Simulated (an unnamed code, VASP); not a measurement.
## BaNaLaWO6: VASP beside the unnamed code

Wanted: the spread between two codes on one cell, functional and k mesh. The cell is taken from a series of runs on this material, whose earlier steps may have relaxed, scaled, displaced or heated it; both programs get it as it stands.

Calculated with the unnamed code; plane waves, with VASP 6.6.1 beside it; PBE0.

## Step 1: The starting structure

The structure is cubic, space group F-43m (No. 216). Conventional cell: a = 8.647 Å, b = 8.647 Å, c = 8.647 Å, α = 90.00°, β = 90.00°, γ = 90.00°. Nearest to Na lie 12 O at 3.07 Å. Nearest to Ba lie 12 O at 3.07 Å. Nearest to La lie 6 O at 2.38 Å. Nearest to W lie 6 O at 1.94 Å. Nearest to O lie 1 W at 1.94 Å and 1 La at 2.38 Å and 2 Ba at 3.07 Å and 2 Na at 3.07 Å. Farther neighbours and most contacts between anions are not listed.

## Step 2: VASP: single point, PBE0

With cell and atoms fixed, the geometry can't cause a difference; cores, projectors, grids and the points listed under the comparison can.

Lines of VASP's logs that name or quote its potential files are left out.

The run reads the wave functions of an earlier VASP run, which isn't shown here.

INCAR reads:

```
SYSTEM = BaNaLaWO6
PREC = Accurate
ENCUT = 520
EDIFF = 1E-06
NELM = 100
ISMEAR = 0
SIGMA = 0.01
LREAL = .FALSE.
ALGO = Normal
LHFCALC = .TRUE.
AEXX = 0.25
GGA = PE
LASPH = .TRUE.
NBANDS = 45
PRECFOCK = Fast
LORBIT = 11
LWAVE = .FALSE.
LCHARG = .FALSE.
KPAR = 8
NCORE = 2
ISIF = 2
```

POSCAR reads:

```
BaNaLaWO6
1.0
    0.0000000000      4.3237387100      4.3237387100
    4.3237387100      0.0000000000      4.3237387100
    4.3237387100      4.3237387100      0.0000000000
Na Ba La W O
1 1 1 1 6
Direct
    0.7500000000      0.7500000000      0.7500000000
    0.2500000000      0.2500000000      0.2500000000
    0.0000000000      0.0000000000      0.0000000000
    0.5000000000      0.5000000000      0.5000000000
    0.7244845028      0.2755154972      0.2755154972
    0.2755154972      0.7244845028      0.7244845028
    0.7244845028      0.7244845028      0.2755154972
    0.2755154972      0.2755154972      0.7244845028
    0.2755154972      0.7244845028      0.2755154972
    0.7244845028      0.2755154972      0.7244845028
```

KPOINTS reads:

```
Automatic mesh
0
Gamma
4 4 4
0 0 0
```

The projector-augmented-wave data sets are Na_pv, Ba_sv, La, W and O (PBE family, release 64).

The run is started by

```bash
mpirun -np 16 vasp_std
```

Numbers of over 12 decimals in the logs are rounded to 6 here.

What it wrote:

```text
[banner, memory and clock lines left out]
running   16 mpi-ranks, on    1 nodes
 distrk:  each k-point on    2 cores,    8 groups
 distr:  one band on    2 cores,    1 groups

 POSCAR found type information on POSCAR NaBaLaW O
 POSCAR found :  5 types and      10 ions
 LDA part: xc-table for (Slater+PW92), standard interpolation
 found WAVECAR, reading the header
 POSCAR, INCAR and KPOINTS ok, starting setup
 FFT: planning ... GRIDC
 FFT: planning ... GRID_SOFT
 FFT: planning ... GRID
 reading WAVECAR
 the WAVECAR file was read successfully
 initial charge from wavefunction
 entering main loop
       N       E                     dE             d eps       ncg     rms          rms(c)
DAV:   1    -0.967364884061E+02   -0.96736E+02   -0.31302E+00  1104   0.184E+01    0.123E+01
DAV:   2    -0.967029915359E+02    0.33497E-01   -0.36458E-01  1163   0.552E+00    0.646E+00
DAV:   3    -0.966878300269E+02    0.15162E-01   -0.86894E-02  1064   0.153E+00    0.312E+00
DAV:   4    -0.966842795374E+02    0.35505E-02   -0.19407E-02  1288   0.988E-01    0.229E+00
DAV:   5    -0.966828756286E+02    0.14039E-02   -0.70237E-03  1144   0.455E-01    0.147E+00
DAV:   6    -0.966829119026E+02   -0.36274E-04   -0.11908E-03  1336   0.184E-01    0.789E-01
DAV:   7    -0.966828261350E+02    0.85768E-04   -0.16200E-04  1128   0.676E-02    0.413E-01
DAV:   8    -0.966828209986E+02    0.51364E-05   -0.53303E-05  1256   0.371E-02    0.246E-01
DAV:   9    -0.966828172348E+02    0.37638E-05   -0.12710E-05  1160   0.219E-02    0.157E-01
DAV:  10    -0.966828179119E+02   -0.67706E-06   -0.39273E-06   928   0.123E-02
   1 F= -.96682818E+02 E0= -.96682818E+02  d E =-.970034E-39
```

OUTCAR, selected parts (step 2):

```text
ion  position               nearest neighbor table
   1  0.750  0.750  0.750-
   2  0.250  0.250  0.250-   5 3.07   8 3.07   9 3.07   6 3.07   8 3.07  10 3.07   6 3.07   7 3.07
                             9 3.07   5 3.07   7 3.07  10 3.07   3 3.74   3 3.74   4 3.74   3 3.74
   3  0.000  0.000  0.000-   5 2.38   6 2.38   7 2.38   8 2.38   9 2.38  10 2.38   2 3.74   2 3.74
                             2 3.74   2 3.74
   4  0.500  0.500  0.500-   5 1.94   6 1.94   7 1.94   8 1.94   9 1.94  10 1.94   2 3.74   2 3.74
                             2 3.74   2 3.74
   5  0.724  0.276  0.276-   4 1.94   3 2.38   2 3.07   2 3.07
   6  0.276  0.724  0.724-   4 1.94   3 2.38   2 3.07   2 3.07
   7  0.724  0.724  0.276-   4 1.94   3 2.38   2 3.07   2 3.07
   8  0.276  0.276  0.724-   4 1.94   3 2.38   2 3.07   2 3.07
   9  0.276  0.724  0.276-   4 1.94   3 2.38   2 3.07   2 3.07
  10  0.724  0.276  0.724-   4 1.94   3 2.38   2 3.07   2 3.07

  LATTYP: Found a face centered cubic cell.
 ALAT       =     8.6474774200

 Subroutine GETGRP returns: Found 24 space group operations
 (whereof 24 operations were pure point group operations)

The static configuration has the point symmetry T_d .

 Found      8 irreducible k-points:

   k-points           NKPTS =      8   k-points in BZ     NKDIM =     64   number of bands    NBANDS=     45

   dimension x,y,z NGX =    48 NGY =   48 NGZ =   48
   dimension x,y,z NGXF=    96 NGYF=   96 NGZF=   96

   ENCUT  =  520.0 eV  38.22 Ry    6.18 a.u.  11.37 11.37 11.37*2*pi/ulx,y,z

   NELECT =      70.0000    total number of electrons

 k-points in reciprocal lattice and weights: Automatic mesh
   0.00000000  0.00000000  0.00000000       0.016
   0.25000000  0.00000000  0.00000000       0.125
   0.50000000  0.00000000  0.00000000       0.062
   0.25000000  0.25000000  0.00000000       0.094
   0.50000000  0.25000000  0.00000000       0.375
  -0.25000000  0.25000000  0.00000000       0.188
   0.50000000  0.50000000  0.00000000       0.047
  -0.25000000  0.50000000  0.25000000       0.094

  exchange ACFDT corr.  =         0.00000000  see jH, gK, PRB 81, 115126

 average (electrostatic) potential at core
       1 -39.5717       2 -31.9667       3 -94.9045       4 -39.9457       5 -64.2547
       6 -64.2548       7 -64.2547       8 -64.2548       9 -64.2547      10 -64.2547

 E-fermi :   1.1250

 k-point     1 :       0.0000    0.0000    0.0000
  band No.  band energies     occupation
    ...
     31       0.4435      2.00000
     32       0.4435      2.00000
     33       1.0346      2.00000
     34       1.0346      2.00000
     35       1.0346      2.00000
     36       5.6084      0.00000
     37       5.6084      0.00000
     38       5.6084      0.00000
     39       7.2323      0.00000
     40       8.7753      0.00000
    ...

 k-point     2 :       0.2500    0.0000    0.0000
  band No.  band energies     occupation
    ...
     31       0.1163      2.00000
     32       0.1164      2.00000
     33       0.8574      2.00000
     34       0.8574      2.00000
     35       0.9064      2.00000
     36       5.9584      0.00000
     37       6.0564      0.00000
     38       6.0565      0.00000
     39       7.9432      0.00000
     40       9.0407      0.00000
    ...

 k-point     3 :       0.5000    0.0000    0.0000
  band No.  band energies     occupation
    ...
     31      -0.0155      2.00000
     32       0.2399      2.00000
     33       0.6622      2.00000
     34       0.6622      2.00000
     35       0.7315      2.00000
     36       6.3701      0.00000
     37       6.5141      0.00000
     38       6.5141      0.00000
     39       8.9009      0.00000
     40       8.9617      0.00000
    ...

  Total       -5.1140444     -5.1140444     -5.1140444      0.0000000      0.0000000     -0.0000000
  in kB      -50.6835188    -50.6835188    -50.6835188      0.0000000      0.0000000     -0.0000000
  external PRESSURE =     -50.6835188 kB  Pullay stress =       0.0000000 kB

  energy-cutoff  :      520.00
  volume of cell :      161.66
      direct lattice vectors                 reciprocal lattice vectors
     0.000000000  4.323738710  4.323738710    -0.115640660  0.115640660  0.115640660
     4.323738710  0.000000000  4.323738710     0.115640660 -0.115640660  0.115640660
     4.323738710  4.323738710  0.000000000     0.115640660  0.115640660 -0.115640660

 POSITION                                       TOTAL-FORCE (eV/Angst)
 -----------------------------------------------------------------------------------
      6.48561      6.48561      6.48561         0.000000      0.000000      0.000000
      2.16187      2.16187      2.16187         0.000000      0.000000      0.000000
      0.00000      0.00000      0.00000         0.000000      0.000000      0.000000
      4.32374      4.32374      4.32374         0.000000      0.000000      0.000000
      2.38251      4.32374      4.32374         0.445846      0.000000      0.000000
      6.26496      4.32374      4.32374        -0.445846      0.000000      0.000000
      4.32374      4.32374      6.26496         0.000000      0.000000     -0.445846
      4.32374      4.32374      2.38251         0.000000      0.000000      0.445846
      4.32374      2.38251      4.32374         0.000000      0.445846      0.000000
      4.32374      6.26496      4.32374         0.000000     -0.445846      0.000000
 -----------------------------------------------------------------------------------
    total drift:                               -0.000012      0.000000     -0.000010

  FREE ENERGIE OF THE ION-ELECTRON SYSTEM (eV)
  ---------------------------------------------------
  free  energy   TOTEN  =       -96.6828179119 eV

  energy  without entropy=      -96.6828179119  energy(sigma->0) =      -96.68281791

 total charge
# of ion       s       p       d       f       tot
--------------------------------------------------
    1        0.017   5.965   0.000   0.000   5.982
    2        1.989   5.625   0.177   0.000   7.791
    3        2.031   5.730   0.591   0.229   8.582
    4        0.849   1.145   4.040   0.000   6.035
    5        1.571   3.485   0.000   0.000   5.056
    6        1.571   3.485   0.000   0.000   5.056
    7        1.571   3.485   0.000   0.000   5.056
    8        1.571   3.485   0.000   0.000   5.056
    9        1.571   3.485   0.000   0.000   5.056
   10        1.571   3.485   0.000   0.000   5.056
--------------------------------------------------
tot         14.312  39.376   4.808   0.229  58.726

[... 3 further parts left out ...]
```

This run has no spin polarisation, so a moment on W, if there is one, isn't seen. Harder data sets than Ba_sv exist (the GW ones), and pressures, volumes and forces can shift noticeably with them.

[end of part 1 of 2]

[Lines on the potential files, build, host, timing and source positions are cut from VASP's logs without a mark.]

[Logs are printed without paths, hosts, clocks, repeated set-up lines and the standing remarks that a program may print on its own settings, such as how far it seeks lower states.]

[Hosts, paths, dates, database ids (printed as entryN), source tags and the programs' standing remarks are cut or masked in the printed files.]

[VASP runs that did not converge can be left out without a line of their own.]
